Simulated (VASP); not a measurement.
# TiRh (Pm-3m) in VASP: a series of runs

One crystal, TiRh, is run at these levels: PBE; tasks: single point, relaxation of cell and atoms.

All numbers are computed with VASP 6.6.1; they aren't measurements. Logs are shortened: lines on timing, memory, paths and dates and some standing lists are left out, and cuts for length are marked.

### 1 The crystal as given

Symmetry: Pm-3m, No. 221, cubic system. The conventional cell has a = 3.110 Å, b = 3.110 Å, c = 3.110 Å, α = 90.00°, β = 90.00°, γ = 90.00°. Ti (site symmetry m-3m) is surrounded by 8 Rh at 2.69 Å. Rh (site symmetry m-3m) is surrounded by 8 Ti at 2.69 Å.

The cell comes from a database or a generator and needn't be the stable form of this composition.

### 2 Single point, PBE

The input, INCAR:

```
SYSTEM = TiRh
PREC     = Accurate       ! precision mode
ENCUT    = 520            ! plane-wave cutoff, eV
EDIFF    = 1E-7           ! SCF threshold, eV
ISMEAR   = 0              ! smearing method
SIGMA    = 0.1            ! smearing width, eV
LREAL    = .FALSE.        ! projectors in reciprocal space
LASPH    = .TRUE.         ! aspherical terms in the spheres
NELM     = 100            ! most SCF steps
ALGO     = Normal         ! electronic algorithm
ISIF     = 2              ! what is computed and relaxed
LWAVE    = .FALSE.        ! write WAVECAR
LCHARG   = .FALSE.        ! write CHGCAR
GGA      = PE             ! functional
NBANDS   = 20             ! bands
```

The input, KPOINTS:

```
regular mesh
0
G
  14 14 14
  0 0 0
```

The input, POSCAR:

```
TiRh
1.0
    3.1095154755      0.0000000000      0.0000000000
    0.0000000000      3.1095154755      0.0000000000
    0.0000000000      0.0000000000      3.1095154755
Ti Rh
1 1
Direct
    0.5000000000      0.5000000000      0.5000000000
    0.0000000000      0.0000000000      0.0000000000
```

Potentials or basis: VASP PAW PBE potentials, release 64 (Ti_sv, Rh_pv).

Run with:

```sh
$ cat potpaw_PBE.64/Ti_sv/POTCAR potpaw_PBE.64/Rh_pv/POTCAR > POTCAR
$ mpirun -np 1 vasp_std > vasp.out
```

OUTCAR:

```text
SYSTEM = TiRh
   PREC = Accurate
   ENCUT = 520
   EDIFF = 1E-7
   ISMEAR = 0
   LREAL = .FALSE.
   LASPH = .TRUE.
   NELM = 100
   ISIF = 2
   GGA = PE

 ion  position               nearest neighbor table
   1  0.500  0.500  0.500-   2 2.69   2 2.69   2 2.69   2 2.69   2 2.69   2 2.69   2 2.69   2 2.69

   2  0.000  0.000  0.000-   1 2.69   1 2.69   1 2.69   1 2.69   1 2.69   1 2.69   1 2.69   1 2.69

  LATTYP: Found a simple cubic cell.
 ALAT       =     3.1095154755

  Lattice vectors:

 A1 = (   3.1095154755,   0.0000000000,   0.0000000000)
 A2 = (   0.0000000000,   3.1095154755,   0.0000000000)
 A3 = (   0.0000000000,   0.0000000000,   3.1095154755)

Analysis of symmetry for initial positions (statically):
=====================================================================
 Subroutine PRICEL returns:
 Original cell was already a primitive cell.

 Routine SETGRP: Setting up the symmetry group for a
 simple cubic supercell.

 Subroutine GETGRP returns: Found 48 space group operations
 (whereof 48 operations were pure point group operations)
 out of a pool of 48 trial point group operations.

The static configuration has the point symmetry O_h .

Analysis of symmetry for dynamics (positions and initial velocities):
=====================================================================
 Subroutine PRICEL returns:
 Original cell was already a primitive cell.

 Routine SETGRP: Setting up the symmetry group for a
 simple cubic supercell.

 Subroutine GETGRP returns: Found 48 space group operations
 (whereof 48 operations were pure point group operations)
 out of a pool of 48 trial point group operations.

The dynamic configuration has the point symmetry O_h .

 Subroutine INISYM returns: Found 48 space group operations
 (whereof 48 operations are pure point group operations),
 and found     1 'primitive' translations

----------------------------------------------------------------------------------------

                                     Primitive cell

  volume of cell :      30.0662

  direct lattice vectors                    reciprocal lattice vectors
     3.109515475  0.000000000  0.000000000     0.321593511  0.000000000  0.000000000
     0.000000000  3.109515475  0.000000000     0.000000000  0.321593511  0.000000000
     0.000000000  0.000000000  3.109515475     0.000000000  0.000000000  0.321593511

  length of vectors
     3.109515475  3.109515475  3.109515475     0.321593511  0.321593511  0.321593511

  position of ions in fractional coordinates (direct lattice)
[... 72 lines left out ...]
   ICHARG =      2    charge: 1-file 2-atom 10-const
   ISPIN  =      1    spin polarized calculation?
   LNONCOLLINEAR =      F non collinear calculations
   LSORBIT =      F    spin-orbit coupling
   LASPH  =      T    aspherical Exc in radial PAW
   ENCUT  =  520.0 eV  38.22 Ry    6.18 a.u.   5.78  5.78  5.78*2*pi/ulx,y,z
   NELM   =    100;   NELMIN=  2; NELMDL= -5     # of ELM steps
   EDIFF  = 0.1E-06   stopping-criterion for ELM
   LREAL  =      F    real-space projection
   EDIFFG = 0.1E-05   stopping-criterion for IOM
   NSW    =      0    number of steps for IOM
   IBRION =     -1    ionic relax: 0-MD 1-quasi-New 2-CG
   NFREE  =      0    steps in history (QN), initial steepest desc. (CG)
   ISIF   =      2    stress and relaxation
   ISYM   =      2    0-nonsym 1-usesym 2-fastsym
   POTIM  = 0.5000    time-step for ionic-motion
   TEBEG  =    0.0;   TEEND  =   0.0 temperature during run
   PSTRESS=    0.0 pullay stress
   NELECT =      27.0000    total number of electrons
   NUPDOWN=      -1.0000    fix difference up-down
   EMIN   =  10.00;   EMAX   =-10.00  energy-range for DOS
   EFERMI =   0.00;   METHOD = LEGACY
   ISMEAR =     0;   SIGMA  =   0.10  broadening in eV -4-tet -1-fermi 0-gaus
   EFERMI_NEDOS =   21; number of points for ismear=-14 and -15
   IALGO  =     38    algorithm
   IMIX   =      4    mixing-type and parameters
     AMIX     =   0.40;   BMIX     =  1.00
     AMIX_MAG =   1.60;   BMIX_MAG =  1.00
  volume/ion in A,a.u.               =      15.03       101.45
  Fermi-wavevector in a.u.,A,eV,Ry     =   1.579441  2.984710 33.941547  2.494633
  Thomas-Fermi vector in A             =   2.679820
   LORBIT       =      0    0 simple, 1 ext, 2 COOP (PROOUT), +10 PAW based schemes
   GGA     = PE    functional components
   LHFCALC =     F    Hartree Fock is set to
   AEXX    =    0.0000 exact exchange contribution
   IVDW    =     0    specifies the selected vdW correction
   LEPSILON=     F    determine dielectric tensor
   LRPA    =     F    only Hartree local field effects (RPA)
 non-spin polarized calculation
 Gauss-broadening in eV      SIGMA  =   0.10
  energy-cutoff  :      520.00
  volume of cell :       30.07
 maximum number of plane-waves:       840
 NGX is ok and might be reduce to    24
   NGX = 11   NGY = 11   NGZ = 11

 number of electron      27.0000009 magnetization

 Free energy of the ion-electron system (eV)
  ---------------------------------------------------
  ext. energy  EPLUGINS =         0.00000000
  ---------------------------------------------------
  free energy    TOTEN  =       -16.53852765 eV

  energy without entropy =      -16.52376637  energy(sigma->0) =      -16.53114701

 E-fermi :  10.7842     XC(G=0): -12.8311

 val. band max:       10.7832759086   @ k =   0.5000   0.1429   0.0714
 cond. band min:      10.7927499952   @ k =   0.2857   0.1429   0.0000
 fundamental gap:      0.0094740866
 Fermi energy:        10.7842100520

 k-point     1 :       0.0000    0.0000    0.0000
  band No.  band energies     occupation
      1     -46.8581      2.00000
      2     -36.0191      2.00000
      3     -36.0191      2.00000
      4     -36.0191      2.00000
      5     -22.9873      2.00000
      6     -22.9873      2.00000
[... 541 lines left out ...]
     19      15.0488      0.00000
     20      20.5217      0.00000

 [... further k-points ...]
[... 5 lines left out ...]
  --------------------------------------------------------------------------------------
  -------------------------------------------------------------------------------------
  Total       -0.0118328     -0.0118328     -0.0118328      0.0000000      0.0000000      0.0000000
  in kB       -0.6305509     -0.6305509     -0.6305509      0.0000000      0.0000000      0.0000000
  external PRESSURE =      -0.6305509 kB  Pullay stress =       0.0000000 kB

 VOLUME and BASIS-vectors are now :
 -----------------------------------------------------------------------------
  energy-cutoff  :      520.00
  volume of cell :       30.07
      direct lattice vectors                 reciprocal lattice vectors
     3.109515475  0.000000000  0.000000000     0.321593511  0.000000000  0.000000000
     0.000000000  3.109515475  0.000000000     0.000000000  0.321593511  0.000000000
     0.000000000  0.000000000  3.109515475     0.000000000  0.000000000  0.321593511

 POSITION                                       TOTAL-FORCE (eV/Angst)
 -----------------------------------------------------------------------------------
      1.55476      1.55476      1.55476         0.000000      0.000000      0.000000
      0.00000      0.00000      0.00000         0.000000      0.000000      0.000000
 -----------------------------------------------------------------------------------
    total drift:                                0.000000      0.000000     -0.000000

  FREE ENERGIE OF THE ION-ELECTRON SYSTEM (eV)
  ---------------------------------------------------
  free  energy   TOTEN  =       -16.5385276524 eV

  energy  without entropy=      -16.5237663745  energy(sigma->0) =      -16.53114701
```

stdout:

```text
POSCAR found type information on POSCAR TiRh
 POSCAR found :  2 types and       2 ions
 scaLAPACK will be used
 LDA part: xc-table for (Slater+PW92), standard interpolation
 POSCAR, INCAR and KPOINTS ok, starting setup
 FFT: planning ... GRIDC
 FFT: planning ... GRID_SOFT
 FFT: planning ... GRID
 WAVECAR not read
 entering main loop
```

It took 17 s on 1 thread of Intel Xeon 6975P-C (Granite Rapids), shared host; peak memory 0.19 GiB.

What came out:

```yaml
Free_energy: -16.5385 eV
Pressure: -0.1 GPa
Band_gap_on_the_k_mesh: none (metal or under the smearing width)
```

Levels at points of the mesh, in eV from the Fermi level:
```csv
k point,band 11,band 12,band 13,band 14,band 15,band 16
"(0.00, 0.00, 0.00)",-2.37,-2.37,-2.37,0.74,0.74,2.39
"(0.50, 0.00, 0.00)",-2.66,-2.66,-1.72,-1.15,0.25,0.25
"(0.50, 0.50, 0.00)",-3.65,-0.86,-0.08,0.67,0.67,1.14
"(0.50, 0.50, 0.50)",-1.83,-1.83,-1.83,-0.80,-0.80,2.35
```

### 3 Relaxation of cell and atoms, PBE

This run uses another cell than the first one, of 15.12 Å³/atom, 1.005 times its volume.

The input, INCAR:

```
PREC = Accurate
ENCUT = 600
EDIFF = 1E-6
ISMEAR = 0
SIGMA = 0.1
LREAL = F
LASPH = T
NELM = 100
ALGO = Normal
ISIF = 3
LWAVE = F
LCHARG = F
GGA = PE
IBRION = 2
NSW = 100
EDIFFG = -0.005
```

The input, KPOINTS:

```
regular mesh
0
Gamma
  14 14 14
```

The input, POSCAR:

```
TiRh
1.0
    3.1152020000      0.0000000000      0.0000000000
    0.0000000000      3.1152020000      0.0000000000
    0.0000000000      0.0000000000      3.1152020000
Ti Rh
1 1
Direct
    0.5000000000      0.5000000000      0.5000000000
    0.0000000000      0.0000000000      0.0000000000
```

Potentials or basis: VASP PAW PBE potentials, release 64 (Ti_sv, Rh_pv).

Run with:

```sh
$ cat potpaw_PBE.64/Ti_sv/POTCAR potpaw_PBE.64/Rh_pv/POTCAR > POTCAR
$ mpirun -np 1 vasp_std > vasp.out
```

It took 79 s on 1 thread of Intel Xeon 6975P-C (Granite Rapids), shared host; peak memory 0.22 GiB.

Results (log left out):

```yaml
Free_energy: -16.5386 eV
Relaxed_volume: 15.03 Å³/atom
Relaxed_cell: a = 3.109 Å, b = 3.109 Å, c = 3.109 Å, α = 90.00°, β = 90.00°, γ = 90.00°
Space_group_after_relaxing_to_0.05_Å: Pm-3m (No. 221)
Energy_gained_by_relaxing: 0.3 meV/atom
Ionic_steps: 4
Pressure_after_relaxing: 0.0 GPa
Band_gap_on_the_k_mesh: none (metal or under the smearing width)
```

Step by step:
```tsv
step	energy change (eV)	largest force (eV/Å)	pressure (GPa)	volume (Å³)
1	0.0000	0.0000	-1.11	30.23
2	0.0009	0.0000	1.81	29.78
3	-0.0006	0.0000	0.09	30.05
4	-0.0006	0.0000	-0.01	30.06
```

Final structure:
```
Ti Rh
1.0
     3.10937    0.00000    0.00000
     0.00000    3.10937    0.00000
     0.00000    0.00000    3.10937
Ti Rh
1 1
Cartesian
  1.5547 1.5547 1.5547
  0.0000 0.0000 0.0000
```

Levels at points of the mesh, in eV from the Fermi level:
| k point | band 11 | band 12 | band 13 | band 14 | band 15 | band 16 |
| --- | --- | --- | --- | --- | --- | --- |
| (0.00, 0.00, 0.00) | -2.37 | -2.37 | -2.37 | 0.74 | 0.74 | 2.39 |
| (0.50, 0.00, 0.00) | -2.66 | -2.66 | -1.73 | -1.15 | 0.25 | 0.25 |
| (0.50, 0.50, 0.00) | -3.65 | -0.86 | -0.08 | 0.67 | 0.67 | 1.14 |
| (0.50, 0.50, 0.50) | -1.83 | -1.83 | -1.83 | -0.80 | -0.80 | 2.35 |

### 4 Single point, PBE

The input, INCAR:

```
ALGO = Normal
EDIFF = 1E-6
ENCUT = 520
GGA = PE
ISIF = 2
ISMEAR = 0
LASPH = True
LCHARG = False
LREAL = False
LWAVE = False
NBANDS = 20
NELM = 100
PREC = Accurate
SIGMA = 0.15
```

The input, KPOINTS:

```
k-points
0
Gamma
  14 14 14
```

The input, POSCAR:

```
TiRh
1.0
    3.1095154755      0.0000000000      0.0000000000
    0.0000000000      3.1095154755      0.0000000000
    0.0000000000      0.0000000000      3.1095154755
Ti Rh
1 1
Direct
    0.5000000000      0.5000000000      0.5000000000
    0.0000000000      0.0000000000      0.0000000000
```

Run with:

```sh
$ cat potpaw_PBE.64/Ti_sv/POTCAR potpaw_PBE.64/Rh_pv/POTCAR > POTCAR
$ mpirun -np 1 vasp_std > vasp.out
```

Wall time 17 s (1 thread of Intel Xeon 6975P-C (Granite Rapids), shared host); peak memory 0.19 GiB.

Results (log left out):

```yaml
Free_energy: -16.5477 eV
Pressure: 0.0 GPa
Band_gap_on_the_k_mesh: none (metal or under the smearing width)
```

Levels at points of the mesh, in eV from the Fermi level:
```csv
k point,band 11,band 12,band 13,band 14,band 15,band 16
"(0.00, 0.00, 0.00)",-2.36,-2.36,-2.36,0.75,0.75,2.40
"(0.50, 0.00, 0.00)",-2.66,-2.66,-1.72,-1.14,0.26,0.26
"(0.50, 0.50, 0.00)",-3.64,-0.86,-0.08,0.67,0.67,1.15
"(0.50, 0.50, 0.50)",-1.82,-1.82,-1.82,-0.80,-0.80,2.36
```

### 5 The runs side by side

| task | cell | cutoff (eV) | smearing | gap on the mesh (eV) | pressure (GPa) |
| --- | --- | --- | --- | --- | --- |
| single point | Pm-3m, 15.03 Å³/atom | 520 | gaussian 0.1 eV | none | -0.1 |
| relaxation of cell and atoms | relaxed | 600 | gaussian 0.1 eV | none | 0.0 |
| single point | Pm-3m, 15.03 Å³/atom | 520 | gaussian 0.15 eV | none | 0.0 |

Alike in all rows: level PBE; potentials or basis VASP PAW PBE potentials, release 64 (Ti_sv, Rh_pv); no spin polarisation; k mesh 14 × 14 × 14.

Total energies depend on the potentials used, so only differences within one code and one set of settings carry meaning.
